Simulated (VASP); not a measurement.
# PbS: structure and properties in VASP, part 2 of 5

What structure does PbS take at this level, and what are its properties? The start is a computed cell from the Materials Project.

VASP 6.6.1; PBE with D3(BJ); plane waves and PAW (Pb_d, S).

So far, gap on the k-mesh (eV): step 2 (relaxing cell and atoms (PBE + D3(BJ))) 0.366.

**3. Second relaxation**

The basis stayed that of the start cell while the cell moved. A rerun from the cell reached resets it; the error of the finite cutoff stays.

The input, INCAR:

```
SYSTEM = PbS
PREC = Accurate
ENCUT = 400
EDIFF = 1E-06
NELM = 100
ISMEAR = 0
SIGMA = 0.05
LREAL = .FALSE.
ALGO = Normal
GGA = PE
IVDW = 12
NBANDS = 49
LORBIT = 11
LWAVE = .FALSE.
LCHARG = .FALSE.
KPAR = 4
IBRION = 2
NSW = 60
ISIF = 3
EDIFFG = -0.01
```

The input, POSCAR:

```
PbS
1.0
    8.3754268380      0.0000000000      0.0000000000
    0.0000000000      4.1895602265      0.0000000000
    0.0000000000      0.0000000000      5.9513263367
Pb S
4 4
Direct
    0.1240786887      0.7500000000      0.7499699028
    0.6240786887      0.7500000000      0.7500300972
    0.8759213113      0.2500000000      0.2500300972
    0.3759213113      0.2500000000      0.2499699028
    0.8747012367      0.2500000000      0.7506606682
    0.3747012367      0.2500000000      0.7493393318
    0.1252987633      0.7500000000      0.2493393318
    0.6252987633      0.7500000000      0.2506606682
```

The input, KPOINTS:

```
Automatic mesh
0
Gamma
3 5 4
0 0 0
```

Potentials, in the order of the species: Pb_d and S (PBE family, release 64).

Command:

```
$ mpirun -np 4 vasp_std
```

The program printed:

```text
[... set-up lines as in an earlier step ...]
 entering main loop
       N       E                     dE             d eps       ncg     rms          rms(c)
DAV:   1     0.859754599463E+03    0.85975E+03   -0.31808E+04  1764   0.147E+03
DAV:   2     0.806016323522E+02   -0.77915E+03   -0.75299E+03  1831   0.431E+02
DAV:   3    -0.303131119724E+02   -0.11091E+03   -0.10627E+03  2361   0.192E+02
DAV:   4    -0.366550255966E+02   -0.63419E+01   -0.62779E+01  2190   0.470E+01
DAV:   5    -0.369386725393E+02   -0.28365E+00   -0.28349E+00  2278   0.904E+00    0.943E+00
DAV:   6    -0.349660211118E+02    0.19727E+01   -0.48028E+00  2360   0.106E+01    0.621E+00
DAV:   7    -0.350036539746E+02   -0.37633E-01   -0.10960E+00  2364   0.331E+00    0.369E+00
DAV:   8    -0.350238566442E+02   -0.20203E-01   -0.16323E-01  2369   0.300E+00    0.119E+00
DAV:   9    -0.350112882812E+02    0.12568E-01   -0.39366E-02  2414   0.141E+00    0.254E-01
DAV:  10    -0.350123476382E+02   -0.10594E-02   -0.50329E-03  2223   0.308E-01    0.202E-01
DAV:  11    -0.350124526872E+02   -0.10505E-03   -0.39554E-04  2303   0.170E-01    0.938E-03
DAV:  12    -0.350124550251E+02   -0.23379E-05   -0.33745E-05  2267   0.336E-02    0.603E-03
DAV:  13    -0.350124553891E+02   -0.36395E-06   -0.29246E-06  1622   0.107E-02
   1 F= -.37788105E+02 E0= -.37788105E+02  d E =-.377881E+02
 curvature:   0.00 expect dE= 0.000E+00 dE for cont linesearch  0.000E+00
 trial: gam= 0.00000 g(F)=  0.270E-04 g(S)=  0.439E-04 ort = 0.000E+00 (trialstep = 0.100E+01)
 search vector abs. value=  0.708E-04
 bond charge predicted
       N       E                     dE             d eps       ncg     rms          rms(c)
DAV:   1    -0.350110549646E+02    0.14001E-02   -0.20145E-02  2583   0.111E+00    0.109E-01
DAV:   2    -0.350107738443E+02    0.28112E-03   -0.97200E-04  2431   0.294E-01    0.423E-02
DAV:   3    -0.350107060778E+02    0.67766E-04   -0.23310E-04  2229   0.145E-01    0.131E-02
DAV:   4    -0.350107090860E+02   -0.30081E-05   -0.24697E-05  2198   0.321E-02    0.445E-03
DAV:   5    -0.350107103577E+02   -0.12717E-05   -0.16846E-06  1397   0.992E-03    0.164E-03
DAV:   6    -0.350107106793E+02   -0.32162E-06   -0.61560E-07  1182   0.657E-03
   2 F= -.37788142E+02 E0= -.37788142E+02  d E =-.374622E-04
 trial-energy change:   -0.000037  1 .order   -0.000041   -0.000071   -0.000011
 step:   1.1813(harm=  1.1813)  dis= 0.00057  next Energy=   -37.788147 (dE=-0.418E-04)
 reached required accuracy - stopping structural energy minimisation
```

Run time: 21 s. Hardware: 4 MPI ranks of Intel Xeon 6975P-C (Granite Rapids), shared host; peak memory 1.2 GiB; 80 s of CPU time.

From OUTCAR (step 3):

```text
  LATTYP: Found a simple orthorhombic cell.
 ALAT       =     4.1895602265
 B/A-ratio  =     1.4205133749
 C/A-ratio  =     1.9991183764

 Found     18 irreducible k-points:

   ENCUT  =  400.0 eV  29.40 Ry    5.42 a.u.  13.66  6.83  9.71*2*pi/ulx,y,z

   NELECT =      80.0000    total number of electrons

 Edisp (eV)   -2.77565

 E-fermi :   6.0036

 k-point     1 :       0.0000    0.0000    0.0000
  band No.  band energies     occupation
    ...
     36       3.6714      2.00000
     37       3.9228      2.00000
     38       3.9293      2.00000
     39       5.0314      2.00000
     40       5.0493      2.00000
     41       7.2506      0.00000
     42       7.2570      0.00000
     43       8.2579      0.00000
     44       8.2620      0.00000
     45       9.6959      0.00000
    ...

 k-point     2 :       0.3333    0.0000    0.0000
  band No.  band energies     occupation
    ...
     36       3.7945      2.00000
     37       3.8994      2.00000
     38       4.0853      2.00000
     39       4.1431      2.00000
     40       5.0743      2.00000
     41       7.6334      0.00000
     42       8.4830      0.00000
     43       8.5507      0.00000
     44       9.2389      0.00000
     45       9.5341      0.00000
    ...

 Edisp (eV)   -2.77743

  Total       0.02076     0.01545     0.02114     0.00000     0.00000     0.00000
  in kB       0.15941     0.11863     0.16230     0.00000     0.00000     0.00000
  external pressure =        0.15 kB  Pullay stress =        0.00 kB

  energy-cutoff  :      400.00
  volume of cell :      208.70
      direct lattice vectors                 reciprocal lattice vectors
     8.375071310  0.000000000  0.000000000     0.119401968  0.000000000  0.000000000
     0.000000000  4.189196878  0.000000000     0.000000000  0.238709239  0.000000000
     0.000000000  0.000000000  5.948319326     0.000000000  0.000000000  0.168114714

 POSITION                                       TOTAL-FORCE (eV/Angst)
 -----------------------------------------------------------------------------------
      1.03965      3.14190      4.46097         0.008665      0.000000     -0.001458
      5.22718      3.14190      4.46151         0.008665     -0.000000      0.001458
      7.33542      1.04730      1.48735        -0.008665     -0.000000      0.001458
      3.14789      1.04730      1.48681        -0.008665      0.000000     -0.001458
      7.32563      1.04730      4.46488        -0.000971      0.000000     -0.005534
      3.13809      1.04730      4.45760        -0.000971      0.000000      0.005534
      1.04944      3.14190      1.48344         0.000971     -0.000000      0.005534
      5.23698      3.14190      1.49072         0.000971      0.000000     -0.005534
 -----------------------------------------------------------------------------------
    total drift:                               -0.000000      0.000000      0.000000

  FREE ENERGIE OF THE ION-ELECTRON SYSTEM (eV)
  ---------------------------------------------------
  free  energy   TOTEN  =       -37.7881422258 eV

  energy  without entropy=      -37.7881422224  energy(sigma->0) =      -37.78814222

 total charge
# of ion       s       p       d       tot
------------------------------------------
    1        1.489   0.504   9.846  11.840
    2        1.489   0.504   9.846  11.840
    3        1.489   0.504   9.846  11.840
    4        1.489   0.504   9.846  11.840
    5        1.350   2.340   0.000   3.690
    6        1.350   2.340   0.000   3.690
    7        1.350   2.340   0.000   3.690
    8        1.350   2.340   0.000   3.690
--------------------------------------------------
tot         11.356  11.377  39.385  62.119

[... 6 parts as in an earlier step ...]

[... 6 further parts left out ...]
```

CONTCAR:

```
PbS
   1.00000000000000
     8.3750713097527001    0.0000000000000000    0.0000000000000000
     0.0000000000000000    4.1891968780185280    0.0000000000000000
     0.0000000000000000    0.0000000000000000    5.9483193258660165
  Pb              S
     4     4
Direct
     0.1241360024472287    0.7500000000000000    0.7499548056483324
     0.6241360024472288    0.7500000000000000    0.7500451943516676
     0.8758639975527712    0.2500000000000000    0.2500451943516676
     0.3758639975527713    0.2500000000000000    0.2499548056483324
     0.8746943132026422    0.2500000000000000    0.7506121602661402
     0.3746943132026423    0.2500000000000000    0.7493878397338598
     0.1253056867973577    0.7500000000000000    0.2493878397338598
     0.6253056867973578    0.7500000000000000    0.2506121602661402
```

Little changed from the start: no atom moved by 0.005 Å and no cell edge by 0.1 %.

Numbers from this step:

```
Fermi energy                    : 6.004 eV
pressure                        : 0.01468 GPa
SCF cycles over all ionic steps : 19
gap on the k-mesh               : 0.3637 eV
least direct gap on the k-mesh  : 0.3637 eV
```

It ends with a largest force of 0.009 eV/Å and a pressure of 0.01 GPa. The volume moved by only 0.06 %, so the volume is settled.

**4. Single point with fields (PBE + D3(BJ))**

The relaxed cell gets a fresh self-consistent run, on a basis set for its own volume, to fix the density and to check the remaining stress.

Edit INCAR of step 3 so:

```diff
@@ -14,7 +14,5 @@
 LWAVE = .FALSE.
-LCHARG = .FALSE.
-KPAR = 4
-IBRION = 2
-NSW = 60
-ISIF = 3
-EDIFFG = -0.01
+LCHARG = .TRUE.
+ISIF = 2
+LELF = .TRUE.
+LVHAR = .TRUE.
```

The input, POSCAR:

```
PbS
1.0
    8.3750713098      0.0000000000      0.0000000000
    0.0000000000      4.1891968780      0.0000000000
    0.0000000000      0.0000000000      5.9483193259
Pb S
4 4
Direct
    0.1241360024      0.7500000000      0.7499548056
    0.6241360024      0.7500000000      0.7500451944
    0.8758639976      0.2500000000      0.2500451944
    0.3758639976      0.2500000000      0.2499548056
    0.8746943132      0.2500000000      0.7506121603
    0.3746943132      0.2500000000      0.7493878397
    0.1253056868      0.7500000000      0.2493878397
    0.6253056868      0.7500000000      0.2506121603
```

KPOINTS is that of step 3.

Command:

```
$ mpirun -np 4 vasp_std
```

The program printed:

```text
[banner, memory and clock lines left out]
running    4 mpi-ranks, on    1 nodes
 distrk:  each k-point on    4 cores,    1 groups
 distr:  one band on    1 cores,    4 groups

 POSCAR found type information on POSCAR PbS
 POSCAR found :  2 types and       8 ions
 LDA part: xc-table for (Slater+PW92), standard interpolation
|                                                                             |
|           W    W    AA    RRRRR   N    N  II  N    N   GGGG   !!!           |
|           W    W   A  A   R    R  NN   N  II  NN   N  G    G  !!!           |
|           W    W  A    A  R    R  N N  N  II  N N  N  G       !!!           |
|           W WW W  AAAAAA  RRRRR   N  N N  II  N  N N  G  GGG   !            |
|           WW  WW  A    A  R   R   N   NN  II  N   NN  G    G                |
|           W    W  A    A  R    R  N    N  II  N    N   GGGG   !!!           |
|                                                                             |
|     The number of bands has been changed from the values supplied in        |
|     The orbitals not found in the WAVECAR file will be initialized with     |
|     random numbers, which is usually adequate. For correlated               |
|     calculations, however, you should redo the groundstate calculation.     |
|     I found NBANDS = 49. Now, NBANDS = 52.                                  |
|                                                                             |

 POSCAR, INCAR and KPOINTS ok, starting setup
 FFT: planning ... GRIDC
 FFT: planning ... GRID_SOFT
 FFT: planning ... GRID
 WAVECAR not read
 entering main loop
       N       E                     dE             d eps       ncg     rms          rms(c)
DAV:   1     0.858387593086E+03    0.85839E+03   -0.31414E+04  1872   0.139E+03
DAV:   2     0.787517667690E+02   -0.77964E+03   -0.74846E+03  1936   0.409E+02
DAV:   3    -0.301072982421E+02   -0.10886E+03   -0.10360E+03  2420   0.182E+02
DAV:   4    -0.366589742051E+02   -0.65517E+01   -0.64573E+01  2280   0.456E+01
DAV:   5    -0.369285715860E+02   -0.26960E+00   -0.26903E+00  2312   0.881E+00    0.948E+00
DAV:   6    -0.349652023090E+02    0.19634E+01   -0.33330E+00  2480   0.101E+01    0.607E+00
DAV:   7    -0.350016484976E+02   -0.36446E-01   -0.10022E+00  2380   0.310E+00    0.372E+00
DAV:   8    -0.350263794728E+02   -0.24731E-01   -0.14771E-01  2516   0.305E+00    0.162E+00
DAV:   9    -0.350093525272E+02    0.17027E-01   -0.35723E-02  2488   0.155E+00    0.275E-01
DAV:  10    -0.350105923938E+02   -0.12399E-02   -0.67859E-03  2328   0.312E-01    0.249E-01
DAV:  11    -0.350106360089E+02   -0.43615E-04   -0.53205E-04  2448   0.191E-01    0.201E-02
DAV:  12    -0.350106407290E+02   -0.47201E-05   -0.44729E-05  2148   0.303E-02    0.862E-03
DAV:  13    -0.350106399951E+02    0.73389E-06   -0.84993E-06  2260   0.226E-02
   1 F= -.37788072E+02 E0= -.37788072E+02  d E =-.336770E-08
```

Elapsed: 13 s, on 4 MPI ranks; peak memory 0.7 GiB.

Parts of OUTCAR (step 4):

```text
  LATTYP: Found a simple orthorhombic cell.
 ALAT       =     4.1891968780
 B/A-ratio  =     1.4199187814
 C/A-ratio  =     1.9992069014

 Found     18 irreducible k-points:

   k-points           NKPTS =     18   k-points in BZ     NKDIM =     18   number of bands    NBANDS=     52

   ENCUT  =  400.0 eV  29.40 Ry    5.42 a.u.  13.66  6.83  9.70*2*pi/ulx,y,z

   NELECT =      80.0000    total number of electrons

 E-fermi :   6.0035

 k-point     1 :       0.0000    0.0000    0.0000
  band No.  band energies     occupation
    ...
     36       3.6711      2.00000
     37       3.9226      2.00000
     38       3.9290      2.00000
     39       5.0313      2.00000
     40       5.0491      2.00000
     41       7.2505      0.00000
     42       7.2569      0.00000
     43       8.2579      0.00000
     44       8.2620      0.00000
     45       9.6957      0.00000
    ...

 k-point     2 :       0.3333    0.0000    0.0000
  band No.  band energies     occupation
    ...
     36       3.7943      2.00000
     37       3.8993      2.00000
     38       4.0851      2.00000
     39       4.1429      2.00000
     40       5.0741      2.00000
     41       7.6334      0.00000
     42       8.4829      0.00000
     43       8.5508      0.00000
     44       9.2389      0.00000
     45       9.5341      0.00000
    ...

 Edisp (eV)   -2.77743

  Total       0.01529     0.00996     0.01528     0.00000     0.00000     0.00000
  in kB       0.11740     0.07648     0.11734     0.00000     0.00000     0.00000
  external pressure =        0.10 kB  Pullay stress =        0.00 kB

 POSITION                                       TOTAL-FORCE (eV/Angst)
 -----------------------------------------------------------------------------------
      1.03965      3.14190      4.46097         0.009244     -0.000000     -0.001573
      5.22718      3.14190      4.46151         0.009244     -0.000000      0.001573
      7.33542      1.04730      1.48735        -0.009244      0.000000      0.001573
      3.14789      1.04730      1.48681        -0.009244      0.000000     -0.001573
      7.32563      1.04730      4.46488        -0.000986      0.000000     -0.005530
      3.13809      1.04730      4.45760        -0.000986     -0.000000      0.005530
      1.04944      3.14190      1.48344         0.000986     -0.000000      0.005530
      5.23698      3.14190      1.49072         0.000986      0.000000     -0.005530
 -----------------------------------------------------------------------------------
    total drift:                               -0.000000      0.000000      0.000000

  FREE ENERGIE OF THE ION-ELECTRON SYSTEM (eV)
  ---------------------------------------------------
  free  energy   TOTEN  =       -37.7880715416 eV

  energy  without entropy=      -37.7880715382  energy(sigma->0) =      -37.78807154

[... 6 parts as in an earlier step ...]

[... 6 further parts left out ...]
```

Numbers from this step:

| Item | Value |
| --- | --- |
| SCF cycles | 13 |
| bands | 52 |
| Fermi energy | 6.003 eV |
| pressure | 0.01037 GPa |
| gap on the k-mesh | 0.3638 eV |
| least direct gap on the k-mesh | 0.3638 eV |

Valence electrons inside each PAW sphere by angular momentum. Sphere charges, by row:

```csv
atom,s (e),p (e),d (e),tot (e)
Pb1,1.489,0.504,9.846,11.84
Pb2,1.489,0.504,9.846,11.84
Pb3,1.489,0.504,9.846,11.84
Pb4,1.489,0.504,9.846,11.84
S5,1.35,2.34,0,3.69
S6,1.35,2.34,0,3.69
S7,1.35,2.34,0,3.69
S8,1.35,2.34,0,3.69
```

Valence density in the ac plane at fractional y = 0.250, with atoms of Pb and S within 0.2 Å of it. It is the smooth field of the valence electrons, not physical close to the nuclei.

Ten steps, logarithmic in the rise over the least value, from '_' (0.0 e/Å³) to '@' (7.3 e/Å³), each cell a mean:
```
..________..::::----::..__________..::------::
::..______..--==++++==::..______..::==++++==--
--..____..::==++++++++==::..____..--++++++++++
--..____..--++++--==++==::..__..::==++++::++++
--..____..::==++==++++==::..__..::--++++==++++
::..____..::--++++++++--..______..--==++++++==
..________..::--====--::..________..--====--::
____________..::::::::..__________..::::::::..
..__________..::----::..__________..::------::
::________..--++****++--..______..::==****++==
--..____..::++##%%%%##==::..____..--**%%%%%%**
--..____..--**%%@@@@%%++::..____::==##@@@@@@##
--..____..::++%%@@@@%%++::..____..==##@@@@%%**
::..______::==**####**--..______..--++######++
..________..::--====--::..________..--======--
____________..::::::::..__________..::::::::..
```
Columns run along a (8.4 Å), rows up along c (5.9 Å). Atoms in or near the plane, at fractional coordinates: Pb at (0.88, 0.25), Pb at (0.38, 0.25), S at (0.87, 0.75), S at (0.37, 0.75).

Electrostatic potential energy in the ac plane at fractional y = 0.250, with atoms of Pb and S within 0.2 Å of it. With pseudopotentials it is smooth inside the atoms' cores, unlike the true potential.

Ten even steps from '_' (-89 eV) to '@' (3 eV), each cell a mean:
```
@@@@@@@@@@@@@@@@@@@@@@@@@@@@@@@@@@@@@@@@@@@@@@
@@@@@@@@@@@@@@%%##%%@@@@@@@@@@@@@@@@@@%%##%%@@
@@@@@@@@@@@@@@++::::**@@@@@@@@@@@@@@##--::==%%
@@@@@@@@@@@@%%::____==%%@@@@@@@@@@@@++____..##
@@@@@@@@@@@@%%--__..==@@@@@@@@@@@@@@**..__::##
@@@@@@@@@@@@@@##++++%%@@@@@@@@@@@@@@%%**++**@@
@@@@@@@@@@@@@@@@@@@@@@@@@@@@@@@@@@@@@@@@@@@@@@
@@@@@@@@@@@@@@@@@@@@@@@@@@@@@@@@@@@@@@@@@@@@@@
@@@@@@@@@@@@@@@@@@@@@@@@@@@@@@@@@@@@@@@@@@@@@@
@@@@@@@@@@@@@@##++++##@@@@@@@@@@@@@@%%**++**%%
@@@@@@@@@@@@##--....==%%@@@@@@@@@@%%++::..::**
%%@@@@@@@@@@**..____::##@@@@@@@@@@%%--______==
%%@@@@@@@@@@**::____--##@@@@@@@@@@%%==..__..++
@@@@@@@@@@@@%%++----**%%@@@@@@@@@@@@##==--==##
@@@@@@@@@@@@@@%%####%%@@@@@@@@@@@@@@@@%%##%%@@
@@@@@@@@@@@@@@@@@@@@@@@@@@@@@@@@@@@@@@@@@@@@@@
```
Columns run along a (8.4 Å; values clipped at the 3rd and 97th percentile), rows up along c (5.9 Å). Atoms in or near the plane, at fractional coordinates: Pb at (0.88, 0.25), Pb at (0.38, 0.25), S at (0.87, 0.75), S at (0.37, 0.75).

ELF in the ac plane at fractional y = 0.250, with atoms of Pb and S within 0.2 Å of it. It is the smooth field of the valence electrons, not physical close to the nuclei.

Ten even steps from '0' (0.02) to '9' (0.85), each cell a mean:
```
20000146765310001356765
62001489999740002799998
83002699889951014899899
84002798559962015996479
83002799679961014998689
72001699999851003899999
41000368998620001578987
10000023433100000123432
10000012332100000123332
20000245555310001345554
31000354224520001453235
41001352323531002542315
41001353223520002442225
31000245445420001354445
10000124444210000234443
00000012222100000112221
```
Columns run along a (8.4 Å), rows up along c (5.9 Å). Atoms in or near the plane, at fractional coordinates: Pb at (0.88, 0.25), Pb at (0.38, 0.25), S at (0.87, 0.75), S at (0.37, 0.75).

In this run the pressure is 0.01 GPa, small enough to go on.

(Continued in part 3 of 5.)

[Lines on the potential files, build, host, timing and source positions are cut from VASP's logs without a mark.]

[Logs are printed without paths, hosts, clocks, repeated set-up lines and the standing remarks that a program may print on its own settings, such as how far it seeks lower states.]

[Hosts, paths, dates, database ids (printed as entryN), source tags and the programs' standing remarks are cut or masked in the printed files.]

[A measured line is paired with the nearest computed mode of its activity, which favours agreement.]

[In band tables of VASP the shares of atoms and orbitals are scaled to a sum of 1 inside the atoms' spheres.]
